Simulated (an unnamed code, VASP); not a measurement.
# ZrO2: VASP beside the unnamed code, part 2 of 3

One calculation is typed for both programs; each brings its own data sets. How far apart do they land? The cell is taken from a series of runs on this material, whose earlier steps may have relaxed, scaled, displaced or heated it; both programs get it as it stands.

VASP 6.6.1 and the unnamed code.

So far: Starting point; VASP: zone-centre phonons, LDA.

### 2. VASP: zone-centre phonons, LDA (continued)

Level of this step: LDA; plane waves and PAW (O, Zr_sv) (VASP).

From OUTCAR (step 2):

```text
ion  position               nearest neighbor table
   1  0.000  0.500  0.211-   5 2.07   5 2.07   6 2.29   6 2.29
   2  0.000  0.500  0.711-   6 2.07   6 2.07   5 2.29   5 2.29
   3  0.500  0.000  0.289-   6 2.07   6 2.07   5 2.29   5 2.29
   4  0.500  0.000  0.789-   5 2.07   5 2.07   6 2.29   6 2.29
   5  0.000  0.000  0.000-   1 2.07   4 2.07   1 2.07   4 2.07   3 2.29   2 2.29   3 2.29   2 2.29
                             6 3.56   6 3.56   6 3.56   6 3.56   6 3.56   6 3.56   6 3.56   6 3.56
   6  0.500  0.500  0.500-   2 2.07   3 2.07   3 2.07   2 2.07   1 2.29   4 2.29   1 2.29   4 2.29
                             5 3.56   5 3.56   5 3.56   5 3.56   5 3.56   5 3.56   5 3.56   5 3.56

  LATTYP: Found a simple tetragonal cell.
 ALAT       =     3.5381010155
 C/A-ratio  =     1.4318846517

 Subroutine GETGRP returns: Found 16 space group operations
 (whereof  8 operations were pure point group operations)

The static configuration has the point symmetry D_2d.
 The point group associated with its full space group is D_4h.

 Found     60 irreducible k-points:

   k-points           NKPTS =     60   k-points in BZ     NKDIM =     60   number of bands    NBANDS=     30

   dimension x,y,z NGX =    28 NGY =   28 NGZ =   40
   dimension x,y,z NGXF=    56 NGYF=   56 NGZF=   80

   ENCUT  =  600.0 eV  44.10 Ry    6.64 a.u.   7.07  7.07 10.12*2*pi/ulx,y,z

   NELECT =      48.0000    total number of electrons

 k-points in reciprocal lattice and weights: Automatic mesh
   0.00000000  0.00000000  0.00000000       0.003
   0.12500000  0.00000000  0.00000000       0.010
   0.25000000  0.00000000  0.00000000       0.010
   0.37500000  0.00000000  0.00000000       0.010
   0.50000000  0.00000000  0.00000000       0.005
   0.12500000  0.12500000  0.00000000       0.010
   0.25000000  0.12500000  0.00000000       0.021
   0.37500000  0.12500000  0.00000000       0.021
   0.50000000  0.12500000  0.00000000       0.010
[...]
0.50000000  0.37500000  0.50000000       0.010
   0.50000000  0.50000000  0.50000000       0.003

 average (electrostatic) potential at core
       1 -67.3833       2 -67.3833       3 -67.3833       4 -67.3833       5 -74.8829
       6 -74.8829

 Eigenvectors and eigenvalues of the dynamical matrix
 ----------------------------------------------------

   1 f  =   20.437295 THz   128.411315 2PiTHz  681.714797 cm-1    84.521825 meV
             X         Y         Z           dx          dy          dz
      0.000000  1.769051  1.071122    -0.000000    0.000000    0.500000
      0.000000  1.769051  3.604199    -0.000000    0.000000   -0.500000
      1.769051  0.000000  1.461954    -0.000000    0.000000    0.500000
      1.769051  0.000000  3.995030     0.000000   -0.000000   -0.500000
      0.000000  0.000000  0.000000    -0.000000    0.000000   -0.000000
      1.769051  1.769051  2.533076     0.000000   -0.000000   -0.000000

   2 f  =   19.919634 THz   125.158753 2PiTHz  664.447476 cm-1    82.380951 meV
             X         Y         Z           dx          dy          dz
      0.000000  1.769051  1.071122     0.019010   -0.615823    0.000000
      0.000000  1.769051  3.604199    -0.332859    0.035171   -0.000000
      1.769051  0.000000  1.461954    -0.019010    0.615823   -0.000000
      1.769051  0.000000  3.995030     0.332859   -0.035171    0.000000
      0.000000  0.000000  0.000000    -0.043497    0.080475   -0.000000
      1.769051  1.769051  2.533076     0.043497   -0.080475    0.000000

   3 f  =   19.919634 THz   125.158753 2PiTHz  664.447476 cm-1    82.380951 meV
             X         Y         Z           dx          dy          dz
      0.000000  1.769051  1.071122     0.035171    0.332859   -0.000000
      0.000000  1.769051  3.604199    -0.615823   -0.019010   -0.000000
      1.769051  0.000000  1.461954    -0.035171   -0.332859    0.000000
      1.769051  0.000000  3.995030     0.615823    0.019010    0.000000
      0.000000  0.000000  0.000000    -0.080475   -0.043497    0.000000
      1.769051  1.769051  2.533076     0.080475    0.043497    0.000000

   4 f  =   18.364267 THz   115.386094 2PiTHz  612.566019 cm-1    75.948473 meV
             X         Y         Z           dx          dy          dz
      0.000000  1.769051  1.071122    -0.000000   -0.000000   -0.485023
      0.000000  1.769051  3.604199    -0.000000   -0.000000    0.485023
      1.769051  0.000000  1.461954     0.000000    0.000000    0.485023
      1.769051  0.000000  3.995030     0.000000    0.000000   -0.485023
      0.000000  0.000000  0.000000    -0.000000    0.000000    0.171771
      1.769051  1.769051  2.533076    -0.000000    0.000000   -0.171771

   5 f  =   14.554845 THz    91.450787 2PiTHz  485.497366 cm-1    60.193975 meV
             X         Y         Z           dx          dy          dz
      0.000000  1.769051  1.071122    -0.272469   -0.041301   -0.000000
      0.000000  1.769051  3.604199    -0.017311   -0.650043   -0.000000
      1.769051  0.000000  1.461954     0.272469    0.041301    0.000000
      1.769051  0.000000  3.995030     0.017311    0.650043    0.000000
      0.000000  0.000000  0.000000     0.013392   -0.031950   -0.000000
      1.769051  1.769051  2.533076    -0.013392    0.031950    0.000000

   6 f  =   14.554845 THz    91.450787 2PiTHz  485.497366 cm-1    60.193975 meV
             X         Y         Z           dx          dy          dz
      0.000000  1.769051  1.071122    -0.650043    0.017311   -0.000000
      0.000000  1.769051  3.604199    -0.041301    0.272469    0.000000
      1.769051  0.000000  1.461954     0.650043   -0.017311    0.000000
      1.769051  0.000000  3.995030     0.041301   -0.272469    0.000000
      0.000000  0.000000  0.000000     0.031950    0.013392   -0.000000
      1.769051  1.769051  2.533076    -0.031950   -0.013392    0.000000

   7 f  =   13.614860 THz    85.544688 2PiTHz  454.142842 cm-1    56.306511 meV
             X         Y         Z           dx          dy          dz
      0.000000  1.769051  1.071122    -0.059606   -0.481626    0.000000
      0.000000  1.769051  3.604199     0.450601    0.063710    0.000000
      1.769051  0.000000  1.461954    -0.059606   -0.481626   -0.000000
      1.769051  0.000000  3.995030     0.450601    0.063710    0.000000
      0.000000  0.000000  0.000000    -0.163659    0.174927   -0.000000
      1.769051  1.769051  2.533076    -0.163659    0.174927    0.000000

   8 f  =   13.614860 THz    85.544688 2PiTHz  454.142842 cm-1    56.306511 meV
             X         Y         Z           dx          dy          dz
      0.000000  1.769051  1.071122     0.063710   -0.450601   -0.000000
      0.000000  1.769051  3.604199    -0.481626    0.059606    0.000000
      1.769051  0.000000  1.461954     0.063710   -0.450601    0.000000
      1.769051  0.000000  3.995030    -0.481626    0.059606    0.000000
      0.000000  0.000000  0.000000     0.174927    0.163659   -0.000000
      1.769051  1.769051  2.533076     0.174927    0.163659    0.000000

   9 f  =   10.360969 THz    65.099890 2PiTHz  345.604737 cm-1    42.849507 meV
             X         Y         Z           dx          dy          dz
      0.000000  1.769051  1.071122     0.000000   -0.000000   -0.430419
      0.000000  1.769051  3.604199    -0.000000   -0.000000   -0.430419
      1.769051  0.000000  1.461954     0.000000   -0.000000   -0.430419
      1.769051  0.000000  3.995030    -0.000000    0.000000   -0.430419
      0.000000  0.000000  0.000000     0.000000    0.000000    0.359833
      1.769051  1.769051  2.533076    -0.000000   -0.000000    0.359833

  10 f  =   10.125901 THz    63.622910 2PiTHz  337.763685 cm-1    41.877341 meV
             X         Y         Z           dx          dy          dz
      0.000000  1.769051  1.071122     0.000000    0.000000   -0.121461
      0.000000  1.769051  3.604199    -0.000000   -0.000000    0.121461
      1.769051  0.000000  1.461954     0.000000    0.000000    0.121461
      1.769051  0.000000  3.995030    -0.000000   -0.000000   -0.121461
      0.000000  0.000000  0.000000     0.000000   -0.000000   -0.685926
      1.769051  1.769051  2.533076    -0.000000    0.000000    0.685926

  11 f  =    7.782771 THz    48.900593 2PiTHz  259.605298 cm-1    32.186940 meV
             X         Y         Z           dx          dy          dz
      0.000000  1.769051  1.071122    -0.000000    0.000000    0.500000
      0.000000  1.769051  3.604199    -0.000000   -0.000000    0.500000
      1.769051  0.000000  1.461954     0.000000   -0.000000   -0.500000
      1.769051  0.000000  3.995030    -0.000000   -0.000000   -0.500000
      0.000000  0.000000  0.000000    -0.000000    0.000000    0.000000
      1.769051  1.769051  2.533076    -0.000000   -0.000000   -0.000000

  12 f  =    5.226368 THz    32.838241 2PiTHz  174.332882 cm-1    21.614513 meV
             X         Y         Z           dx          dy          dz
      0.000000  1.769051  1.071122     0.452487    0.007933   -0.000000
      0.000000  1.769051  3.604199    -0.007600   -0.472292   -0.000000
      1.769051  0.000000  1.461954     0.452487    0.007933    0.000000
      1.769051  0.000000  3.995030    -0.007600   -0.472292    0.000000
      0.000000  0.000000  0.000000    -0.185727    0.193856   -0.000000
      1.769051  1.769051  2.533076    -0.185727    0.193856   -0.000000

  13 f  =    5.226368 THz    32.838241 2PiTHz  174.332882 cm-1    21.614513 meV
             X         Y         Z           dx          dy          dz
      0.000000  1.769051  1.071122    -0.472292    0.007600   -0.000000
      0.000000  1.769051  3.604199     0.007933   -0.452487   -0.000000
      1.769051  0.000000  1.461954    -0.472292    0.007600    0.000000
      1.769051  0.000000  3.995030     0.007933   -0.452487    0.000000
      0.000000  0.000000  0.000000     0.193856    0.185727    0.000000
      1.769051  1.769051  2.533076     0.193856    0.185727    0.000000
    [... 43 further lines ...]
      0.000000  0.000000  0.000000     0.000000   -0.000000   -0.608704
      1.769051  1.769051  2.533076     0.000000   -0.000000   -0.608704

 MACROSCOPIC STATIC DIELECTRIC TENSOR IONIC CONTRIBUTION
 ------------------------------------------------------
          34.443529    -0.000000     0.000000
          -0.000000    34.443529    -0.000000
           0.000000    -0.000000    14.714381
 ------------------------------------------------------

 ELASTIC MODULI CONTR FROM IONIC RELAXATION (kBar)
 Direction    XX          YY          ZZ          XY          YZ          ZX
 --------------------------------------------------------------------------------
 XX        -752.0873    282.6757   -529.1772      0.0000     -0.0000     -0.0000
 YY         282.6757   -752.0873   -529.1772      0.0000     -0.0000      0.0000
 ZZ        -529.1772   -529.1772  -1193.1045      0.0000     -0.0000      0.0000
 XY           0.0000      0.0000      0.0000      0.0000      0.0000      0.0000
 YZ          -0.0000     -0.0000     -0.0000      0.0000   -624.4379      0.0000
 ZX          -0.0000      0.0000      0.0000      0.0000      0.0000   -638.0150
 --------------------------------------------------------------------------------

 PIEZOELECTRIC TENSOR IONIC CONTR  for field in x, y, z        (C/m^2)
          XX          YY          ZZ          XY          YZ          ZX
  --------------------------------------------------------------------------------
  x     0.00000     0.00000     0.00000     0.00000     0.00000     0.00000
  y    -0.00000     0.00000     0.00000     0.00000    -0.00000    -0.00000
  z    -0.00000     0.00000    -0.00000     0.00000     0.00000     0.00000
```

(Continued in part 3 of 3.)

[Lines on the potential files, build, host, timing and source positions are cut from VASP's logs without a mark.]

[Logs are printed without paths, hosts, clocks, repeated set-up lines and the standing remarks that a program may print on its own settings, such as how far it seeks lower states.]

[Hosts, paths, dates, database ids (printed as entryN), source tags and the programs' standing remarks are cut or masked in the printed files.]

[VASP runs that did not converge can be left out without a line of their own.]
